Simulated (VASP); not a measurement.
# BIr (P-6m2) in VASP: notebook

Runs on BIr. Level: PBEsol. Tasks: single point.

Everything below comes from runs of VASP 6.6.1. Logs are shortened: lines on timing, memory, paths and dates and some standing lists are left out, and cuts for length are marked.

### 1 The cell of the first run

It takes space group P-6m2 (No. 187, hexagonal). The conventional cell has a = 3.052 Å, b = 3.052 Å, c = 2.712 Å, α = 90.00°, β = 90.00°, γ = 120.00°. Within 2.9 Å of B (site symmetry -6m2) lie 6 Ir at 2.22 Å and 2 B at 2.71 Å. Ir (site symmetry -6m2) has 6 B at 2.22 Å and 2 Ir at 2.71 Å within 2.9 Å.

### 2 Single point, PBEsol

INCAR reads:

```
PREC     = Accurate       # precision mode
ENCUT    = 560            # plane-wave cutoff, eV
EDIFF    = 1E-6           # SCF threshold, eV
ISMEAR   = 0              # smearing method
SIGMA    = 0.15           # smearing width, eV
LREAL    = F              # projectors in reciprocal space
LASPH    = T              # aspherical terms in the spheres
NELM     = 120            # most SCF steps
ALGO     = Normal         # electronic algorithm
ISIF     = 2              # what is computed and relaxed
LWAVE    = F              # write WAVECAR
LCHARG   = F              # write CHGCAR
GGA      = PS             # functional
NBANDS   = 17             # bands
GGA_COMPAT= F
```

KPOINTS reads:

```
Automatic mesh
0
Gamma
  9 9 9
```

POSCAR reads:

```
BIr
1.0
    3.0522067188      0.0000000000      0.0000000000
   -1.5261535255      2.6432525560      0.0000000000
    0.0000000000      0.0000000000      2.7119801324
B Ir
1 1
Direct
    0.3333333333      0.6666666667      0.5000000000
    0.0000000000      0.0000000000      0.0000000000
```

Potentials or basis: VASP PAW PBE potentials, release 64 (B, Ir_sv_GW).

The run is started by

```console
$ cat potpaw_PBE.64/B/POTCAR potpaw_PBE.64/Ir_sv_GW/POTCAR > POTCAR
$ mpirun -np 1 vasp_std > vasp.out
```

OUTCAR:

```text
PREC = Accurate
   ENCUT = 560
   EDIFF = 1E-6
   ISMEAR = 0
   LREAL = F
   LASPH = T
   NELM = 120
   ISIF = 2
   GGA = PS

 ion  position               nearest neighbor table
   1  0.333  0.667  0.500-   2 2.22   2 2.22   2 2.22   2 2.22   2 2.22   2 2.22
   2  0.000  0.000  0.000-   1 2.22   1 2.22   1 2.22   1 2.22   1 2.22   1 2.22

  LATTYP: Found a base centered orthorhombic cell.
 ALAT       =     3.0521504589
 B/A-ratio  =     1.7320910711
 C/A-ratio  =     0.8885473272

  Lattice vectors:

 A1 = (   3.0522067188,   0.0000000000,   0.0000000000)
 A2 = (  -1.5261535255,   2.6432525560,   0.0000000000)
 A3 = (   0.0000000000,   0.0000000000,   2.7119801324)

Analysis of symmetry for initial positions (statically):
=====================================================================
 Subroutine PRICEL returns:
 Original cell was already a primitive cell.

 Routine SETGRP: Setting up the symmetry group for a
 base centered orthorhombic supercell.

 Subroutine GETGRP returns: Found  4 space group operations
 (whereof  4 operations were pure point group operations)
 out of a pool of  8 trial point group operations.

The static configuration has the point symmetry C_2v.

Analysis of symmetry for dynamics (positions and initial velocities):
=====================================================================
 Subroutine PRICEL returns:
 Original cell was already a primitive cell.

 Routine SETGRP: Setting up the symmetry group for a
 base centered orthorhombic supercell.

 Subroutine GETGRP returns: Found  4 space group operations
 (whereof  4 operations were pure point group operations)
 out of a pool of  8 trial point group operations.

The dynamic configuration has the point symmetry C_2v.

 Subroutine INISYM returns: Found  4 space group operations
 (whereof  4 operations are pure point group operations),
 and found     1 'primitive' translations

----------------------------------------------------------------------------------------

                                     Primitive cell

  volume of cell :      21.8796

  direct lattice vectors                    reciprocal lattice vectors
     3.052206719  0.000000000  0.000000000     0.327631806  0.189167106  0.000000000
    -1.526153526  2.643252556  0.000000000     0.000000000  0.378321775  0.000000000
     0.000000000  0.000000000  2.711980132     0.000000000  0.000000000  0.368734265

  length of vectors
     3.052206719  3.052200625  2.711980132     0.378321020  0.378321775  0.368734265

  position of ions in fractional coordinates (direct lattice)
     0.333333333  0.666666667  0.500000000
     0.000000000  0.000000000  0.000000000

  ion indices of the primitive-cell ions
   primitive index   ion index
                 1           1
                 2           2

----------------------------------------------------------------------------------------

 KPOINTS: Automatic mesh

Automatic generation of k-mesh.
 Grid dimensions read from file:
 generate k-points for:    9    9    9

 Generating k-lattice:

  Cartesian coordinates                     Fractional coordinates (reciprocal lattice)
     0.036403534  0.021018567  0.000000000     0.111111111 -0.000000000  0.000000000
     0.000000000  0.042035753  0.000000000     0.000000000  0.111111111  0.000000000
     0.000000000  0.000000000  0.040970474     0.000000000  0.000000000  0.111111111

  Length of vectors
     0.042035669  0.042035753  0.040970474

  Shift w.r.t. Gamma in fractional coordinates (k-lattice)
     0.000000000  0.000000000  0.000000000

 Subroutine IBZKPT returns following result:
 ===========================================

 Found    125 irreducible k-points:

 Following reciprocal coordinates:
            Coordinates               Weight
  0.000000  0.000000  0.000000      1.000000
  0.111111  0.000000  0.000000      4.000000
  0.222222  0.000000  0.000000      4.000000
  0.333333  0.000000  0.000000      4.000000
  0.444444  0.000000  0.000000      4.000000
  0.111111  0.111111  0.000000      2.000000
[... 16 lines left out ...]
 -0.333333  0.333333  0.000000      2.000000
  0.444444  0.444444  0.000000      2.000000
 [... further k-points ...]
   k-points           NKPTS =    125   k-points in BZ     NKDIM =    125   number of bands    NBANDS=     17
   number of dos      NEDOS =    301   number of ions     NIONS =      2
   total plane-waves  NPLWV =  13824
   dimension x,y,z NGX =    24 NGY =   24 NGZ =   24
   dimension x,y,z NGXF=    48 NGYF=   48 NGZF=   48
   ions per type =               1   1
   NGX,Y,Z   is equivalent  to a cutoff of  13.07, 13.07, 14.71 a.u.
   NGXF,Y,Z  is equivalent  to a cutoff of  26.14, 26.14, 29.42 a.u.
 SYSTEM =  unknown system
   PREC   = accura    normal or accurate (medium, high low for compatibility)
   ISTART =      0    job   : 0-new  1-cont  2-samecut
   ICHARG =      2    charge: 1-file 2-atom 10-const
   ISPIN  =      1    spin polarized calculation?
   LNONCOLLINEAR =      F non collinear calculations
   LSORBIT =      F    spin-orbit coupling
   LASPH  =      T    aspherical Exc in radial PAW
   ENCUT  =  560.0 eV  41.16 Ry    6.42 a.u.   5.89  5.89  5.23*2*pi/ulx,y,z
   NELM   =    120;   NELMIN=  2; NELMDL= -5     # of ELM steps
   EDIFF  = 0.1E-05   stopping-criterion for ELM
   LREAL  =      F    real-space projection
[... 7 lines left out ...]
   TEBEG  =    0.0;   TEEND  =   0.0 temperature during run
   PSTRESS=    0.0 pullay stress
   NELECT =      20.0000    total number of electrons
   NUPDOWN=      -1.0000    fix difference up-down
   EMIN   =  10.00;   EMAX   =-10.00  energy-range for DOS
   EFERMI =   0.00;   METHOD = LEGACY
   ISMEAR =     0;   SIGMA  =   0.15  broadening in eV -4-tet -1-fermi 0-gaus
   EFERMI_NEDOS =   21; number of points for ismear=-14 and -15
   IALGO  =     38    algorithm
   IMIX   =      4    mixing-type and parameters
     AMIX     =   0.40;   BMIX     =  1.00
     AMIX_MAG =   1.60;   BMIX_MAG =  1.00
  volume/ion in A,a.u.               =      10.94        73.83
  Fermi-wavevector in a.u.,A,eV,Ry     =   1.588809  3.002414 34.345394  2.524315
  Thomas-Fermi vector in A             =   2.687756
   LORBIT       =      0    0 simple, 1 ext, 2 COOP (PROOUT), +10 PAW based schemes
   GGA     = PS    functional components
   LHFCALC =     F    Hartree Fock is set to
   AEXX    =    0.0000 exact exchange contribution
   IVDW    =     0    specifies the selected vdW correction
   LEPSILON=     F    determine dielectric tensor
   LRPA    =     F    only Hartree local field effects (RPA)
 non-spin polarized calculation
 Gauss-broadening in eV      SIGMA  =   0.15
  energy-cutoff  :      560.00
  volume of cell :       21.88
 maximum number of plane-waves:       670
   NGX = 11   NGY = 11   NGZ = 11

 number of electron      20.0000001 magnetization

 Free energy of the ion-electron system (eV)
  ---------------------------------------------------
  ext. energy  EPLUGINS =         0.00000000
  ---------------------------------------------------
  free energy    TOTEN  =       -17.86658825 eV

  energy without entropy =      -17.85916555  energy(sigma->0) =      -17.86287690

 E-fermi :  10.5376     XC(G=0): -13.5918

 val. band max:       10.5094256973   @ k =   0.4444   0.1111   0.1111
 cond. band min:      10.6229118537   @ k =   0.4444   0.4444   0.3333
 fundamental gap:      0.1134861564
 Fermi energy:        10.5375912121

 k-point     1 :       0.0000    0.0000    0.0000
  band No.  band energies     occupation
      1     -82.4384      2.00000
      2     -39.2380      2.00000
      3     -39.0863      2.00000
      4     -39.0863      2.00000
      5      -2.5948      2.00000
      6       4.2257      2.00000
[... 9 lines left out ...]
     16      24.3364      0.00000
     17      24.8585      0.00000

 k-point     2 :       0.1111    0.0000    0.0000
  band No.  band energies     occupation
      1     -82.4373      2.00000
      2     -39.2356      2.00000
      3     -39.1079      2.00000
      4     -39.0916      2.00000
      5      -2.3094      2.00000
      6       4.2520      2.00000
[... 9 lines left out ...]
     16      25.1118      0.00000
     17      26.3774      0.00000

 k-point     3 :       0.2222    0.0000    0.0000
  band No.  band energies     occupation
      1     -82.4349      2.00000
      2     -39.2296      2.00000
      3     -39.1631      2.00000
      4     -39.1053      2.00000
      5      -1.5124      2.00000
      6       4.0838      2.00000
[... 9 lines left out ...]
     16      26.4156      0.00000
     17      26.9710      0.00000

 k-point     4 :       0.3333    0.0000    0.0000
  band No.  band energies     occupation
      1     -82.4327      2.00000
      2     -39.2261      2.00000
      3     -39.2233      2.00000
      4     -39.1213      2.00000
      5      -0.4055      2.00000
      6       3.5868      2.00000
[... 9 lines left out ...]
     16      25.2359      0.00000
     17      28.8327      0.00000

 k-point     5 :       0.4444    0.0000    0.0000
  band No.  band energies     occupation
      1     -82.4305      2.00000
      2     -39.2659      2.00000
      3     -39.2187      2.00000
      4     -39.1312      2.00000
      5       0.5510      2.00000
      6       3.1747      2.00000
[... 9 lines left out ...]
     16      26.8041      0.00000
     17      28.9360      0.00000

 k-point     6 :       0.1111    0.1111    0.0000
  band No.  band energies     occupation
      1     -82.4356      2.00000
      2     -39.2314      2.00000
      3     -39.1445      2.00000
      4     -39.1030      2.00000
      5      -1.7655      2.00000
      6       4.1774      2.00000
[... 9 lines left out ...]
     16      26.3316      0.00000
     17      26.8414      0.00000
[... 281 lines left out ...]
 k-point    21 :       0.4444    0.3333    0.0000
  band No.  band energies     occupation
      1     -82.4302      2.00000
      2     -39.2441      2.00000
      3     -39.2169      2.00000
      4     -39.1764      2.00000
      5       1.2743      2.00000
      6       2.9350      2.00000
[... 9 lines left out ...]
     16      25.3415      0.00000
     17      29.3731      0.00000

 k-point    22 :      -0.4444    0.3333    0.0000
  band No.  band energies     occupation
      1     -82.4311      2.00000
      2     -39.2464      2.00000
      3     -39.2198      2.00000
      4     -39.1395      2.00000
      5       0.3296      2.00000
      6       3.2912      2.00000
[... 9 lines left out ...]
     16      25.5706      0.00000
     17      28.8073      0.00000

 k-point    23 :      -0.3333    0.3333    0.0000
  band No.  band energies     occupation
      1     -82.4327      2.00000
      2     -39.2261      2.00000
      3     -39.2233      2.00000
      4     -39.1212      2.00000
      5      -0.4056      2.00000
      6       3.5868      2.00000
[... 9 lines left out ...]
     16      25.2357      0.00000
     17      28.7013      0.00000

 k-point    24 :       0.4444    0.4444    0.0000
  band No.  band energies     occupation
      1     -82.4303      2.00000
      2     -39.2648      2.00000
      3     -39.2177      2.00000
      4     -39.1463      2.00000
      5       0.9242      2.00000
      6       3.0423      2.00000
[... 9 lines left out ...]
     16      26.4582      0.00000
     17      29.1262      0.00000

 [... further k-points ...]
[... 5 lines left out ...]
  --------------------------------------------------------------------------------------
  -------------------------------------------------------------------------------------
  Total       -1.2890715     -1.2889639     -1.4023215      0.0000872      0.0000000      0.0000000
  in kB      -94.3948873    -94.3870088   -102.6878529      0.0063875      0.0000000      0.0000000
  external PRESSURE =     -97.1565830 kB  Pullay stress =       0.0000000 kB

 VOLUME and BASIS-vectors are now :
 -----------------------------------------------------------------------------
  energy-cutoff  :      560.00
  volume of cell :       21.88
      direct lattice vectors                 reciprocal lattice vectors
     3.052206719  0.000000000  0.000000000     0.327631806  0.189167106  0.000000000
    -1.526153526  2.643252556  0.000000000     0.000000000  0.378321775  0.000000000
     0.000000000  0.000000000  2.711980132     0.000000000  0.000000000  0.368734265

 POSITION                                       TOTAL-FORCE (eV/Angst)
 -----------------------------------------------------------------------------------
     -0.00003      1.76217      1.35599        -0.000093      0.000053      0.000000
      0.00000      0.00000      0.00000         0.000093     -0.000053      0.000000
 -----------------------------------------------------------------------------------
    total drift:                               -0.000024     -0.000046      0.000000

  FREE ENERGIE OF THE ION-ELECTRON SYSTEM (eV)
  ---------------------------------------------------
  free  energy   TOTEN  =       -17.8665882498 eV

  energy  without entropy=      -17.8591655491  energy(sigma->0) =      -17.86287690
```

Run time: 13 s. Hardware: 1 thread of Intel Xeon 6975P-C (Granite Rapids), shared host; peak memory 0.18 GiB.

Results:

| Quantity | Value |
| --- | --- |
| Free energy | -17.8666 eV |
| Pressure | -9.7 GPa |
| Band gap on the k mesh | zero (bands 10 and 11 overlap by 1.28 eV) |

Stress tensor (GPa, compression positive):
```
 -9.44   0.00   0.00
  0.00  -9.44   0.00
  0.00   0.00 -10.27
```

Caveat: the cell stands under tension; the PAW data sets were made with another functional, which shifts forces and pressure a little; spin-orbit coupling is left out, which moves the levels of the heavy elements.

### 3 Single point, PBEsol

This run uses another cell than the first one, of 10.61 Å³/atom.

INCAR reads:

```
ALGO = Normal ; EDIFF = 1E-6
ENCUT = 560 ; GGA = PS
GGA_COMPAT = False ; ISIF = 2
ISMEAR = 0 ; LASPH = True
LCHARG = True ; LELF = True
LREAL = False ; LVHAR = True
LWAVE = False ; NBANDS = 17
NELM = 120 ; PREC = Accurate
SIGMA = 0.15
```

KPOINTS reads:

```
k-points
0
Gamma
  9 9 9
```

POSCAR reads:

```
BIr
1.0
    3.0216826063      0.0000000000      0.0000000000
   -1.5108909676      2.6168182592      0.0000000000
    0.0000000000      0.0000000000      2.6848585138
B Ir
1 1
Direct
    0.3333333333      0.6666666667      0.5000000000
    0.0000000000      0.0000000000      0.0000000000
```

Potentials or basis: VASP PAW PBE potentials, release 64 (B, Ir_sv_GW).

The run is started by

```console
$ cat potpaw_PBE.64/B/POTCAR potpaw_PBE.64/Ir_sv_GW/POTCAR > POTCAR
$ mpirun -np 1 vasp_std > vasp.out
```

Run time: 18 s. Hardware: 1 thread of Intel Xeon Platinum 8559C (Emerald Rapids), shared host; peak memory 0.18 GiB.

The run converged. Its results:

* Free energy: -17.8825 eV
* Pressure: -0.2 GPa
* Band gap on the k mesh: zero (bands 10 and 11 overlap by 1.37 eV)

Stress tensor (GPa, compression positive):
```
-0.93  0.00  0.00
 0.00 -0.93  0.00
 0.00  0.00  1.33
```

Levels at points of the mesh, in eV from the Fermi level:
| k point | band 8 | band 9 | band 10 | band 11 | band 12 | band 13 |
| --- | --- | --- | --- | --- | --- | --- |
| (0.00, 0.00, 0.00) | -5.21 | -1.08 | -1.08 | 2.68 | 5.76 | 5.76 |

Caveat: the PAW data sets were made with another functional, which shifts forces and pressure a little; spin-orbit coupling is left out, which moves the levels of the heavy elements.

### 4 Single point, PBEsol

This run uses another cell than the first one, of 10.29 Å³/atom.

INCAR reads:

```
PREC     = Accurate       # precision mode
ENCUT    = 560            # plane-wave cutoff, eV
EDIFF    = 1E-6           # SCF threshold, eV
ISMEAR   = 0              # smearing method
SIGMA    = 0.15           # smearing width, eV
LREAL    = F              # projectors in reciprocal space
LASPH    = T              # aspherical terms in the spheres
NELM     = 120            # most SCF steps
ALGO     = Normal         # electronic algorithm
ISIF     = 2              # what is computed and relaxed
LWAVE    = F              # write WAVECAR
LCHARG   = F              # write CHGCAR
GGA      = PS             # functional
NBANDS   = 17             # bands
GGA_COMPAT= F
```

KPOINTS reads:

```
regular mesh
0
Gamma
  9 9 9
```

POSCAR reads:

```
BIr
1.0
    2.9905290203      0.0000000000      0.0000000000
   -1.4953136625      2.5898388297      0.0000000000
    0.0000000000      0.0000000000      2.6571775884
B Ir
1 1
Direct
    0.3333333333      0.6666666667      0.5000000000
    0.0000000000      0.0000000000      0.0000000000
```

The run is started by

```console
$ cat potpaw_PBE.64/B/POTCAR potpaw_PBE.64/Ir_sv_GW/POTCAR > POTCAR
$ mpirun -np 1 vasp_std > vasp.out
```

Wall time 14 s (1 thread of Intel Xeon 6975P-C (Granite Rapids), shared host); peak memory 0.18 GiB.

Results (log left out):

| Quantity | Value |
| --- | --- |
| Free energy | -17.8560 eV |
| Pressure | 11.1 GPa |
| Band gap on the k mesh | zero (bands 10 and 11 overlap by 1.46 eV) |

Stress tensor (GPa, compression positive):
```
 9.14  0.00  0.00
 0.00  9.14  0.00
 0.00  0.00 15.00
```

Levels at points of the mesh, in eV from the Fermi level:
| k point | band 8 | band 9 | band 10 | band 11 | band 12 | band 13 |
| --- | --- | --- | --- | --- | --- | --- |
| (0.00, 0.00, 0.00) | -5.46 | -1.12 | -1.12 | 2.65 | 5.87 | 5.87 |

Caveat: the stress differs along the axes, from 9 to 15 GPa; the PAW data sets were made with another functional, which shifts forces and pressure a little; spin-orbit coupling is left out, which moves the levels of the heavy elements.

### 5 Overview

| cell | gap on the mesh (eV) | pressure (GPa) |
| --- | --- | --- |
| a = 3.052, b = 3.052, c = 2.712 Å, angles 90.0, 90.0, 120.0°, 2 atoms | none | -9.7 |
| a = 3.022, b = 3.022, c = 2.685 Å, angles 90.0, 90.0, 120.0°, 2 atoms | none | -0.2 |
| a = 2.991, b = 2.991, c = 2.657 Å, angles 90.0, 90.0, 120.0°, 2 atoms | none | 11.1 |

Alike in all rows: task single point; level PBEsol; potentials or basis VASP PAW PBE potentials, release 64 (B, Ir_sv_GW); no spin polarisation; k mesh 9 × 9 × 9; cutoff (eV) 560; smearing gaussian 0.15 eV.

Caveats: the PAW data sets were made with another functional, which shifts forces and pressure a little; spin-orbit coupling is left out, which moves the levels of the heavy elements; the cell stands under tension (at least some runs); the stress differs along the axes, from 9 to 15 GPa (at least some runs).

Total energies depend on the potentials used, so only differences within one code and one set of settings carry meaning.

The gap in the log of VASP goes by the Fermi energy; the results here count the filled bands.